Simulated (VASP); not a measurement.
**ZrS2: quasiparticle gap under strain**

Wanted: the deformation potential of the gap of ZrS2, from G0W0. The cell is of the CdI2 type, one of the forms listed for this formula. The start is a cell from a database of measured crystal structures.

Calculated with VASP 6.6.1; PBE; plane waves and PAW (Zr_sv, S), in the first sound run; inputs show where later runs differ.

### 1. Starting point

Symmetry: P-3m1, No. 164, trigonal system. The conventional cell has a = 3.630 Å, b = 3.630 Å, c = 5.850 Å, α = 90.00°, β = 90.00°, γ = 120.00°. Zr has 6 S at 2.55 Å nearest. Nearest to S lie 3 Zr at 2.55 Å. Farther neighbours and most contacts between anions are not listed.

Structure file:

```xyz
3
Lattice="3.6300 0.0000 0.0000 -1.8150 3.1437 0.0000 0.0000 0.0000 5.8500" Properties=species:S:1:pos:R:3 pbc="T T T"
Zr    0.0000    0.0000    0.0000
S     1.8150    1.0479    4.3922
S     0.0000    2.0958    1.4578
```

### 2. Relaxation

The atoms are relaxed first inside the given cell, which is kept (ISIF = 2), since band edges depend on the positions.

File INCAR:

```
SYSTEM = ZrS2
PREC = Accurate
ENCUT = 400
EDIFF = 1E-06
NELM = 100
ISMEAR = 0
SIGMA = 0.05
LREAL = .FALSE.
ALGO = Normal
GGA = PE
NBANDS = 18
LASPH = .TRUE.
LWAVE = .FALSE.
LCHARG = .FALSE.
KPAR = 8
IBRION = 2
NSW = 60
ISIF = 2
EDIFFG = -0.01
```

File POSCAR:

```
ZrS2
1.0
    3.6299990406      0.0000000000      0.0000000000
   -1.8149995203      3.1436713848      0.0000000000
    0.0000000000      0.0000000000      5.8500000000
Zr S
1 2
Direct
    0.0000000000      0.0000000000      0.0000000000
    0.6666666667      0.3333333333      0.7508000000
    0.3333333333      0.6666666667      0.2492000000
```

File KPOINTS:

```
Automatic mesh
0
Gamma
7 7 4
0 0 0
```

Potentials, in the order of the species: Zr_sv and S (PBE family, release 64).

Launch:

```console
mpirun -np 8 vasp_std
```

What it wrote:

```text
[banner, memory and clock lines left out]
running    8 mpi-ranks, on    1 nodes
 distrk:  each k-point on    1 cores,    8 groups
 distr:  one band on    1 cores,    1 groups

 POSCAR found type information on POSCAR ZrS
 POSCAR found :  2 types and       3 ions
|                                                                             |
|           W    W    AA    RRRRR   N    N  II  N    N   GGGG   !!!           |
|           W    W   A  A   R    R  NN   N  II  NN   N  G    G  !!!           |
|           W    W  A    A  R    R  N N  N  II  N N  N  G       !!!           |
|           W WW W  AAAAAA  RRRRR   N  N N  II  N  N N  G  GGG   !            |
|           WW  WW  A    A  R   R   N   NN  II  N   NN  G    G                |
|           W    W  A    A  R    R  N    N  II  N    N   GGGG   !!!           |
|                                                                             |
|     For optimal performance we recommend to set                             |
|       NCORE = 2 up to number-of-cores-per-socket                            |
|     NCORE specifies how many cores store one orbital (NPAR=cpu/NCORE).      |
|     This setting can greatly improve the performance of VASP for DFT.       |
|     The default, NCORE=1 might be grossly inefficient on modern             |
|     multi-core architectures or massively parallel machines. Do your        |
|     Unfortunately you need to use the default for GW and RPA                |
|     calculations (for HF NCORE is supported but not extensively tested      |
|     yet).                                                                   |
|                                                                             |

 LDA part: xc-table for (Slater+PW92), standard interpolation
 POSCAR, INCAR and KPOINTS ok, starting setup
 FFT: planning ... GRIDC
 FFT: planning ... GRID_SOFT
 FFT: planning ... GRID
 WAVECAR not read
 entering main loop
       N       E                     dE             d eps       ncg     rms          rms(c)
DAV:   1     0.143821527667E+03    0.14382E+03   -0.10586E+04  1016   0.102E+03
DAV:   2    -0.155029203686E+02   -0.15932E+03   -0.15558E+03  1322   0.262E+02
DAV:   3    -0.233165696053E+02   -0.78136E+01   -0.77828E+01  1710   0.542E+01
DAV:   4    -0.234179643124E+02   -0.10139E+00   -0.10130E+00  1384   0.611E+00
DAV:   5    -0.234215034966E+02   -0.35392E-02   -0.35385E-02  1546   0.856E-01    0.165E+01
DAV:   6    -0.214328200437E+02    0.19887E+01   -0.64100E+00  1142   0.145E+01    0.805E+00
DAV:   7    -0.213750538444E+02    0.57766E-01   -0.59384E-01  1480   0.424E+00    0.394E+00
DAV:   8    -0.213814054890E+02   -0.63516E-02   -0.87368E-02  1264   0.183E+00    0.720E-01
DAV:   9    -0.213812976335E+02    0.10786E-03   -0.11636E-02  1218   0.690E-01    0.522E-01
DAV:  10    -0.213816098205E+02   -0.31219E-03   -0.22798E-03  1250   0.347E-01    0.281E-01
DAV:  11    -0.213815369359E+02    0.72885E-04   -0.23997E-04  1228   0.109E-01    0.560E-02
DAV:  12    -0.213815613706E+02   -0.24435E-04   -0.87156E-05  1150   0.565E-02    0.403E-02
DAV:  13    -0.213815593009E+02    0.20697E-05   -0.66323E-06  1248   0.136E-02    0.160E-02
DAV:  14    -0.213815593683E+02   -0.67395E-07   -0.91560E-07   946   0.531E-03
   1 F= -.21381559E+02 E0= -.21381559E+02  d E =-.213816E+02
 curvature:   0.00 expect dE= 0.000E+00 dE for cont linesearch  0.000E+00
 trial: gam= 0.00000 g(F)=  0.937E-03 g(S)=  0.000E+00 ort = 0.000E+00 (trialstep = 0.100E+01)
 search vector abs. value=  0.937E-03
 bond charge predicted
       N       E                     dE             d eps       ncg     rms          rms(c)
DAV:   1    -0.213820954076E+02   -0.53611E-03   -0.49077E-02  1018   0.960E-01    0.150E-01
DAV:   2    -0.213822233551E+02   -0.12795E-03   -0.17822E-03  1164   0.232E-01    0.663E-02
DAV:   3    -0.213822198830E+02    0.34721E-05   -0.31278E-05  1646   0.336E-02    0.405E-02
DAV:   4    -0.213822179537E+02    0.19294E-05   -0.22152E-05  1156   0.249E-02    0.692E-03
DAV:   5    -0.213822175548E+02    0.39889E-06   -0.30022E-06  1102   0.987E-03
   2 F= -.21382218E+02 E0= -.21382218E+02  d E =-.658187E-03
 trial-energy change:   -0.000658  1 .order   -0.000661   -0.000937   -0.000385
 step:   1.6967(harm=  1.6967)  dis= 0.00807  next Energy=   -21.382354 (dE=-0.795E-03)
 bond charge predicted
       N       E                     dE             d eps       ncg     rms          rms(c)
DAV:   1    -0.213822947141E+02   -0.76760E-04   -0.24009E-02  1014   0.671E-01    0.107E-01
DAV:   2    -0.213823578198E+02   -0.63106E-04   -0.87965E-04  1174   0.163E-01    0.470E-02
DAV:   3    -0.213823559978E+02    0.18220E-05   -0.15235E-05  1640   0.234E-02    0.287E-02
DAV:   4    -0.213823548289E+02    0.11689E-05   -0.10972E-05  1174   0.175E-02    0.492E-03
DAV:   5    -0.213823546383E+02    0.19054E-06   -0.14113E-06   820   0.689E-03
   3 F= -.21382355E+02 E0= -.21382355E+02  d E =-.795270E-03
 curvature:  -0.85 expect dE=-0.252E-07 dE for cont linesearch -0.252E-07
 trial: gam=-0.00560 g(F)=  0.297E-07 g(S)=  0.000E+00 ort = 0.528E-05 (trialstep = 0.114E+01)
 search vector abs. value=  0.101E-09
 reached required accuracy - stopping structural energy minimisation
```

Wall time 10 s (8 MPI ranks of AMD EPYC 7R43, shared host); peak memory 1.2 GiB.

The logs omit lines about the potential files and the build; timing stands in the text.

Parts of OUTCAR (step 2):

```text
ion  position               nearest neighbor table
   1  0.000  0.000  0.000-   2 2.55   3 2.55   3 2.55   2 2.55   2 2.55   3 2.55
   2  0.667  0.333  0.751-   1 2.55   1 2.55   1 2.55
   3  0.333  0.667  0.249-   1 2.55   1 2.55   1 2.55

  LATTYP: Found a hexagonal cell.
 ALAT       =     3.6299990406
 C/A-ratio  =     1.6115706739

 Subroutine GETGRP returns: Found 12 space group operations
 (whereof 12 operations were pure point group operations)

The static configuration has the point symmetry D_3d.

 Found     28 irreducible k-points:

   k-points           NKPTS =     28   k-points in BZ     NKDIM =     28   number of bands    NBANDS=     18

   dimension x,y,z NGX =    24 NGY =   24 NGZ =   40
   dimension x,y,z NGXF=    48 NGYF=   48 NGZF=   80

   ENCUT  =  400.0 eV  29.40 Ry    5.42 a.u.   5.92  5.92  9.54*2*pi/ulx,y,z

   NELECT =      24.0000    total number of electrons

 k-points in reciprocal lattice and weights: Automatic mesh
   0.00000000  0.00000000  0.00000000       0.005
   0.14285714  0.00000000  0.00000000       0.031
   0.28571429  0.00000000  0.00000000       0.031
   0.42857143  0.00000000  0.00000000       0.031
   0.14285714  0.14285714  0.00000000       0.031
   0.28571429  0.14285714  0.00000000       0.061
   0.42857143  0.14285714  0.00000000       0.031
   0.28571429  0.28571429  0.00000000       0.031
   0.00000000  0.00000000  0.25000000       0.010
[...]
0.42857143  0.14285714  0.50000000       0.031
   0.28571429  0.28571429  0.50000000       0.031

 average (electrostatic) potential at core
       1 -79.0290       2 -85.6343       3 -85.6343

 E-fermi :   5.1421

 k-point     1 :       0.0000    0.0000    0.0000
  band No.  band energies     occupation
    ...
      8       2.1086      2.00000
      9       2.1086      2.00000
     10       4.8069      2.00000
     11       4.8069      2.00000
     12       4.9055      2.00000
     13       6.4599      0.00000
     14       6.4599      0.00000
     15       7.1259      0.00000
     16       9.7302      0.00000
     17       9.7302      0.00000
    ...

 k-point     2 :       0.1429    0.0000    0.0000
  band No.  band energies     occupation
    ...
      8       1.9121      2.00000
      9       2.2283      2.00000
     10       3.6139      2.00000
     11       4.3036      2.00000
     12       4.8485      2.00000
     13       6.4906      0.00000
     14       7.0415      0.00000
     15       7.3808      0.00000
     16       9.4530      0.00000
     17       9.7302      0.00000
    ...

 k-point     3 :       0.2857    0.0000    0.0000
  band No.  band energies     occupation
    ...
      8       1.7333      2.00000
      9       2.0403      2.00000
     10       2.4096      2.00000
     11       3.7676      2.00000
     12       4.1182      2.00000
     13       6.1667      0.00000
     14       7.7412      0.00000
     15       8.0086      0.00000
     16      10.0799      0.00000
     17      10.0972      0.00000
    ...

  Total        1.1650554      1.1650554      0.8268585     -0.0000000      0.0000000      0.0000000
  in kB       27.9613184     27.9613184     19.8445958     -0.0000000      0.0000000      0.0000000
  external PRESSURE =      25.2557442 kB  Pullay stress =       0.0000000 kB

  energy-cutoff  :      400.00
  volume of cell :       66.76
      direct lattice vectors                 reciprocal lattice vectors
     3.629999041  0.000000000  0.000000000     0.275482166  0.159049703  0.000000000
    -1.814999520  3.143671385  0.000000000     0.000000000  0.318099406  0.000000000
     0.000000000  0.000000000  5.850000000     0.000000000  0.000000000  0.170940171

 POSITION                                       TOTAL-FORCE (eV/Angst)
 -----------------------------------------------------------------------------------
      0.00000      0.00000      0.00000         0.000000      0.000000      0.000000
      1.81500      1.04789      4.38411        -0.000000      0.000000     -0.000555
     -0.00000      2.09578      1.46589         0.000000     -0.000000      0.000555
 -----------------------------------------------------------------------------------
    total drift:                               -0.000000      0.000000     -0.000000

  FREE ENERGIE OF THE ION-ELECTRON SYSTEM (eV)
  ---------------------------------------------------
  free  energy   TOTEN  =       -21.3823546383 eV

  energy  without entropy=      -21.3823546383  energy(sigma->0) =      -21.38235464

 reached required accuracy - stopping structural energy minimisation

[... 3 further parts left out ...]
```

CONTCAR:

```
ZrS2
   1.00000000000000
     3.6299990406000000    0.0000000000000000    0.0000000000000000
    -1.8149995203000000    3.1436713848000002    0.0000000000000000
     0.0000000000000000    0.0000000000000000    5.8499999999999996
  Zr              S
     1     2
Direct
     0.0000000000000000    0.0000000000000000    0.0000000000000000
     0.6666666667000030    0.3333333332999970    0.7494213467432314
     0.3333333332999970    0.6666666667000030    0.2505786532567687
```

The run keeps the 12 symmetry operations of its start, so it cannot find a distortion of lower symmetry.

The steps of the relaxation:

```csv
step,energy less that of the first step (eV),largest force (eV/Å)
1,0.0000,0.0985
2,-0.0007,0.0405
3,-0.0008,0.0006
```

Final coordinates:

```cif
data_structure
_symmetry_space_group_name_H-M 'P 1'
_symmetry_Int_Tables_number 1
_cell_length_a 3.6300
_cell_length_b 3.6300
_cell_length_c 5.8500
_cell_angle_alpha 90.000
_cell_angle_beta 90.000
_cell_angle_gamma 120.000
_cell_volume 66.76
loop_
_atom_site_label
_atom_site_type_symbol
_atom_site_fract_x
_atom_site_fract_y
_atom_site_fract_z
_atom_site_occupancy
Zr1 Zr 0.00000 0.00000 0.00000 1
S2 S 0.66667 0.33333 0.74942 1
S3 S 0.33333 0.66667 0.25058 1
```

This step gave:

```yaml
free_energy_toten: -21.38 eV
fermi_energy: 5.142 eV
pressure: 2.526 GPa
```

At PBE, with these data sets, the largest force is down to 5.5e-4 eV/Å.

(Continued in part 2 of 5.)

[Lines on the potential files, build, host, timing and source positions are cut from VASP's logs without a mark.]

[Logs are printed without paths, hosts, clocks, repeated set-up lines and the standing remarks that a program may print on its own settings, such as how far it seeks lower states.]

[Hosts, paths, dates, database ids (printed as entryN), source tags and the programs' standing remarks are cut or masked in the printed files.]

[Pressures printed for these runs are not shown converged in the cutoff: they can be off by several GPa and have the wrong sign.]

[In band tables of VASP the shares of atoms and orbitals are scaled to a sum of 1 inside the atoms' spheres.]
